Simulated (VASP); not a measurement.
# Mg3SbAs: accuracy against cost in the SCF solver and plane-wave cutoff, part 4 of 4

Aim: find what the SCF solver and plane-wave cutoff change for Mg3SbAs, and what they cost. The atoms are off their equilibrium sites, so that forces can be compared too. The series runs use PBE, on a cell relaxed with PBE. The cell is invented: it takes the structure of a Materials Project entry for Mg3BiSb (space group 156 there), with some of its atoms replaced by other elements, volume scaled by an estimate. It may not be a known or stable phase.

VASP 6.6.1; PBE; plane waves and PAW (Sb, As, Mg); invented cell.

Still holding for the runs below: Spin-orbit coupling is off here; with elements this heavy it splits and shifts levels by tenths of an eV or more.

So far. Step 16 (Plane-wave cutoff: ENCUT = 240): Against the run before the energy moves by -1.11 meV an atom and the pressure by +0.04 GPa, after 14 cycles in 4.8 s.

### 17. Plane-wave cutoff: ENCUT = 270

INCAR

```
SYSTEM = Mg3SbAs
PREC = Accurate
ENCUT = 270
EDIFF = 1E-06
NELM = 100
ISMEAR = -1
SIGMA = 0.05
LREAL = .FALSE.
ALGO = Normal
GGA = PE
NBANDS = 14
LORBIT = 11
LWAVE = .FALSE.
LCHARG = .FALSE.
KPAR = 2
ISIF = 2
```

POSCAR

```
Mg3SbAs
1.0
    4.4632346544      0.0000000000      0.0000000000
   -2.2316173272      3.8652748768      0.0000000000
    0.0000000000      0.0000000000      6.9919218561
Sb As Mg
1 1 3
Direct
    0.3354760000      0.6723880000      0.2200730000
   -0.0041690000     -0.0029660000      0.7575540000
    0.6652740000      0.3297350000      0.9972420000
    0.0000900000     -0.0051650000      0.3730790000
    0.3483210000      0.6939510000      0.6556730000
```

KPOINTS

```
Automatic mesh
0
Gamma
5 5 3
0 0 0
```

PAW data sets: Sb, As and Mg (PBE family, release 64).

Command:

```console
> mpirun -np 2 vasp_std
```

What it wrote:

```text
[... set-up lines as in an earlier step ...]
 entering main loop
       N       E                     dE             d eps       ncg     rms          rms(c)
DAV:   1     0.255263532442E+02    0.25526E+02   -0.35661E+03  1064   0.517E+02
DAV:   2    -0.141333992037E+02   -0.39660E+02   -0.36172E+02  1422   0.986E+01
DAV:   3    -0.163972318078E+02   -0.22638E+01   -0.22514E+01  1370   0.247E+01
DAV:   4    -0.164195855057E+02   -0.22354E-01   -0.22350E-01  1256   0.308E+00
[...]
DAV:  12    -0.155873514467E+02   -0.64244E-05   -0.58921E-05  1424   0.372E-02    0.138E-02
DAV:  13    -0.155873464681E+02    0.49787E-05   -0.15953E-05  1322   0.260E-02    0.306E-03
DAV:  14    -0.155873467777E+02   -0.30962E-06   -0.63351E-06  1232   0.122E-02
   1 F= -.15587347E+02 E0= -.15587028E+02  d E =-.637891E-03
```

It took 5.2 s on 2 MPI ranks of Intel Xeon 6975P-C (Granite Rapids), shared host; peak memory 0.32 GiB; 9 s of CPU time.

From OUTCAR (step 17):

```text
  Total        0.7911326     -0.4019197      0.3008971      0.0167556      0.3500778      0.0289139
  in kB       10.5083183     -5.3385491      3.9967039      0.2225587      4.6499523      0.3840524
  external PRESSURE =       3.0554910 kB  Pullay stress =       0.0000000 kB

 POSITION                                       TOTAL-FORCE (eV/Angst)
 -----------------------------------------------------------------------------------
     -0.00320      2.59896      1.53873         0.065829     -0.161864     -0.091902
      2.21963      3.85381      5.29676         0.092603      0.336966      0.161277
      2.23343      1.27452      6.97264         0.000440      0.082518     -0.119629
     -2.21969      3.84531      2.60854        -0.076788      0.204564      0.106643
      0.00601      2.68231      4.58441        -0.082085     -0.462183     -0.056389
 -----------------------------------------------------------------------------------
    total drift:                               -0.000189     -0.000210     -0.000320

  FREE ENERGIE OF THE ION-ELECTRON SYSTEM (eV)
  ---------------------------------------------------
  free  energy   TOTEN  =       -15.5873467777 eV

  energy  without entropy=      -15.5867088866  energy(sigma->0) =      -15.58702783

[... 1 part as in an earlier step ...]

[... 2 further parts left out ...]
[key lines of the parts left out:]
E-fermi :   4.0763
```

Against the run before the energy moves by -0.60 meV an atom and the pressure by +0.02 GPa, after 14 cycles in 5.2 s.

### 18. Plane-wave cutoff: ENCUT = 330

INCAR, as its differences from that of step 17:

```diff
@@ -2,3 +2,3 @@
 PREC = Accurate
-ENCUT = 270
+ENCUT = 330
 EDIFF = 1E-06
```

POSCAR is that of step 17.

KPOINTS is that of step 17.

Command:

```console
> mpirun -np 2 vasp_std
```

What it wrote:

```text
[... set-up lines as in an earlier step ...]
 entering main loop
       N       E                     dE             d eps       ncg     rms          rms(c)
DAV:   1     0.311618877582E+02    0.31162E+02   -0.41102E+03  1064   0.613E+02
DAV:   2    -0.136982070009E+02   -0.44860E+02   -0.40729E+02  1402   0.106E+02
DAV:   3    -0.163944581854E+02   -0.26963E+01   -0.26798E+01  1424   0.274E+01
DAV:   4    -0.164231059752E+02   -0.28648E-01   -0.28645E-01  1214   0.352E+00
[...]
DAV:  12    -0.155902846719E+02   -0.55518E-05   -0.59423E-05  1412   0.378E-02    0.138E-02
DAV:  13    -0.155902800427E+02    0.46292E-05   -0.14756E-05  1388   0.254E-02    0.322E-03
DAV:  14    -0.155902803151E+02   -0.27235E-06   -0.61096E-06  1184   0.120E-02
   1 F= -.15590280E+02 E0= -.15589961E+02  d E =-.638434E-03
```

It took 10 s on 2 MPI ranks; peak memory 0.37 GiB.

OUTCAR, selected parts (step 18):

```text
  Total        0.7982234     -0.3933319      0.3089275      0.0166854      0.3500858      0.0288651
  in kB       10.6025018     -5.2244799      4.1033677      0.2216259      4.6500585      0.3834044
  external PRESSURE =       3.1604632 kB  Pullay stress =       0.0000000 kB

 POSITION                                       TOTAL-FORCE (eV/Angst)
 -----------------------------------------------------------------------------------
     -0.00320      2.59896      1.53873         0.065807     -0.161834     -0.091527
      2.21963      3.85381      5.29676         0.092625      0.337108      0.161355
      2.23343      1.27452      6.97264         0.000437      0.082522     -0.119230
     -2.21969      3.84531      2.60854        -0.076794      0.204483      0.105885
      0.00601      2.68231      4.58441        -0.082076     -0.462279     -0.056484
 -----------------------------------------------------------------------------------
    total drift:                               -0.000045     -0.000084     -0.000076

  FREE ENERGIE OF THE ION-ELECTRON SYSTEM (eV)
  ---------------------------------------------------
  free  energy   TOTEN  =       -15.5902803151 eV

  energy  without entropy=      -15.5896418807  energy(sigma->0) =      -15.58996110

[... 1 part as in an earlier step ...]

[... 2 further parts left out ...]
[key lines of the parts left out:]
E-fermi :   4.0758
```

Against the run before the energy moves by -0.59 meV an atom and the pressure by +0.01 GPa, after 14 cycles in 10 s.

### 19. Plane-wave cutoff: ENCUT = 420

INCAR, as its differences from that of step 18:

```diff
@@ -2,3 +2,3 @@
 PREC = Accurate
-ENCUT = 330
+ENCUT = 420
 EDIFF = 1E-06
```

POSCAR is that of step 18.

KPOINTS is that of step 18.

Command:

```console
> mpirun -np 2 vasp_std
```

What it wrote:

```text
[... set-up lines as in an earlier step ...]
 entering main loop
       N       E                     dE             d eps       ncg     rms          rms(c)
DAV:   1     0.365172284271E+02    0.36517E+02   -0.46369E+03  1064   0.742E+02
DAV:   2    -0.131374590278E+02   -0.49655E+02   -0.45320E+02  1354   0.115E+02
DAV:   3    -0.163840703201E+02   -0.32466E+01   -0.32136E+01  1412   0.310E+01
DAV:   4    -0.164242796929E+02   -0.40209E-01   -0.40201E-01  1232   0.414E+00
[...]
DAV:  12    -0.155910976324E+02   -0.57879E-05   -0.60453E-05  1412   0.383E-02    0.135E-02
DAV:  13    -0.155910930521E+02    0.45803E-05   -0.14561E-05  1370   0.254E-02    0.334E-03
DAV:  14    -0.155910933033E+02   -0.25123E-06   -0.61479E-06  1208   0.121E-02
   1 F= -.15591093E+02 E0= -.15590774E+02  d E =-.638479E-03
```

Elapsed: 13 s, on 2 MPI ranks; peak memory 0.43 GiB; 22 s of CPU time.

OUTCAR, selected parts (step 19):

```text
  Total        0.7995747     -0.3927810      0.3096316      0.0166869      0.3502251      0.0288448
  in kB       10.6204507     -5.2171624      4.1127198      0.2216458      4.6519091      0.3831353
  external PRESSURE =       3.1720027 kB  Pullay stress =       0.0000000 kB

 POSITION                                       TOTAL-FORCE (eV/Angst)
 -----------------------------------------------------------------------------------
     -0.00320      2.59896      1.53873         0.065804     -0.161810     -0.091362
      2.21963      3.85381      5.29676         0.092660      0.337268      0.161293
      2.23343      1.27452      6.97264         0.000450      0.082437     -0.119010
     -2.21969      3.84531      2.60854        -0.076829      0.204558      0.105809
      0.00601      2.68231      4.58441        -0.082085     -0.462453     -0.056731
 -----------------------------------------------------------------------------------
    total drift:                               -0.000019      0.000004     -0.000130

  FREE ENERGIE OF THE ION-ELECTRON SYSTEM (eV)
  ---------------------------------------------------
  free  energy   TOTEN  =       -15.5910933033 eV

  energy  without entropy=      -15.5904548241  energy(sigma->0) =      -15.59077406

[... 1 part as in an earlier step ...]

[... 2 further parts left out ...]
[key lines of the parts left out:]
E-fermi :   4.0756
```

Against the run before the energy moves by -0.16 meV an atom while the pressure stays within 0.01 GPa, after 14 cycles in 13 s.

### 20. The plane-wave cutoff series as a table

This step: convergence of PBE results with the cutoff; plane waves and PAW; invented cell (VASP 6.6.1).

This step runs nothing: it gathers the runs above.

Differences are taken from the run with ENCUT = 420. Results of the series, by row:

| setting | status | energy less the reference (meV/atom) | pressure (GPa) | largest force difference (meV/Å) | gap (eV) | SCF cycles | wall time (s) |
| --- | --- | --- | --- | --- | --- | --- | --- |
| ENCUT = 130 | converged | 11.44 | -0.2826 | 24.59 | 0.3744 | 13 | 3.4 |
| ENCUT = 160 | converged | 7.479 | 0.05115 | 3.968 | 0.3807 | 14 | 3.8 |
| ENCUT = 190 | converged | 3.696 | 0.193 | 10.53 | 0.3869 | 14 | 4.4 |
| ENCUT = 210 | converged | 2.459 | 0.2417 | 4.444 | 0.3885 | 14 | 5.2 |
| ENCUT = 240 | converged | 1.353 | 0.2856 | 1.269 | 0.3892 | 14 | 4.8 |
| ENCUT = 270 | converged | 0.7492 | 0.3055 | 0.834 | 0.3892 | 14 | 5.2 |
| ENCUT = 330 | converged | 0.1626 | 0.316 | 0.247 | 0.389 | 14 | 10 |
| ENCUT = 420 | converged | 0 | 0.3172 | 0 | 0.389 | 14 | 13 |

### 21. Results

```
fewest SCF cycles                                                                 : AMIX = 0.8 (13)
most SCF cycles among converged runs                                              : IMIX = 1, AMIX = 0.2 (35)
spread of the pressure over the SCF solver                                        : 0.0139 GPa
spread of the energy over the SCF solver                                          : 8.3e-4 meV/atom
plane-wave cutoff from which the energy stays within 10 meV/atom of the reference : ENCUT = 160
plane-wave cutoff from which the energy stays within 1 meV/atom of the reference  : ENCUT = 270
plane-wave cutoff from which the pressure stays within 0.2 GPa of the reference   : ENCUT = 190
spread of the pressure over the plane-wave cutoff                                 : 0.600 GPa
spread of the energy over the plane-wave cutoff                                   : 11.4 meV/atom
```

All SCF solvers that converged agree within 0.05 meV an atom. No setting beats the 18 s of ALGO = Normal by a fifth or more; the slowest converged run is IMIX = 1, AMIX = 0.2, at 39 s. On a shared host such times are rough. From ENCUT = 270 on, the energy stays within 1 meV an atom of the reference, at 40 % of its time. The pressure holds within 0.2 GPa from ENCUT = 190 on. These cutoffs are 0.6 to 2 times the default of the data sets, about 210 eV; at the default the run is off by +2.5 meV an atom, -0.08 GPa, 4.4 meV/Å in forces, and at 1.3 times by +0.7 meV an atom, -0.01 GPa, 0.8 meV/Å in forces. Energy differences between like cells converge faster than these totals. Differences are taken from the run with ENCUT = 420, which is itself not the exact limit.

[Lines on the potential files, build, host, timing and source positions are cut from VASP's logs without a mark.]

[Logs are printed without paths, hosts, clocks, repeated set-up lines and the standing remarks that a program may print on its own settings, such as how far it seeks lower states.]

[Hosts, paths, dates, database ids (printed as entryN), source tags and the programs' standing remarks are cut or masked in the printed files.]

[A measured line is paired with the nearest computed mode of its activity, which favours agreement.]

[In band tables of VASP the shares of atoms and orbitals are scaled to a sum of 1 inside the atoms' spheres.]
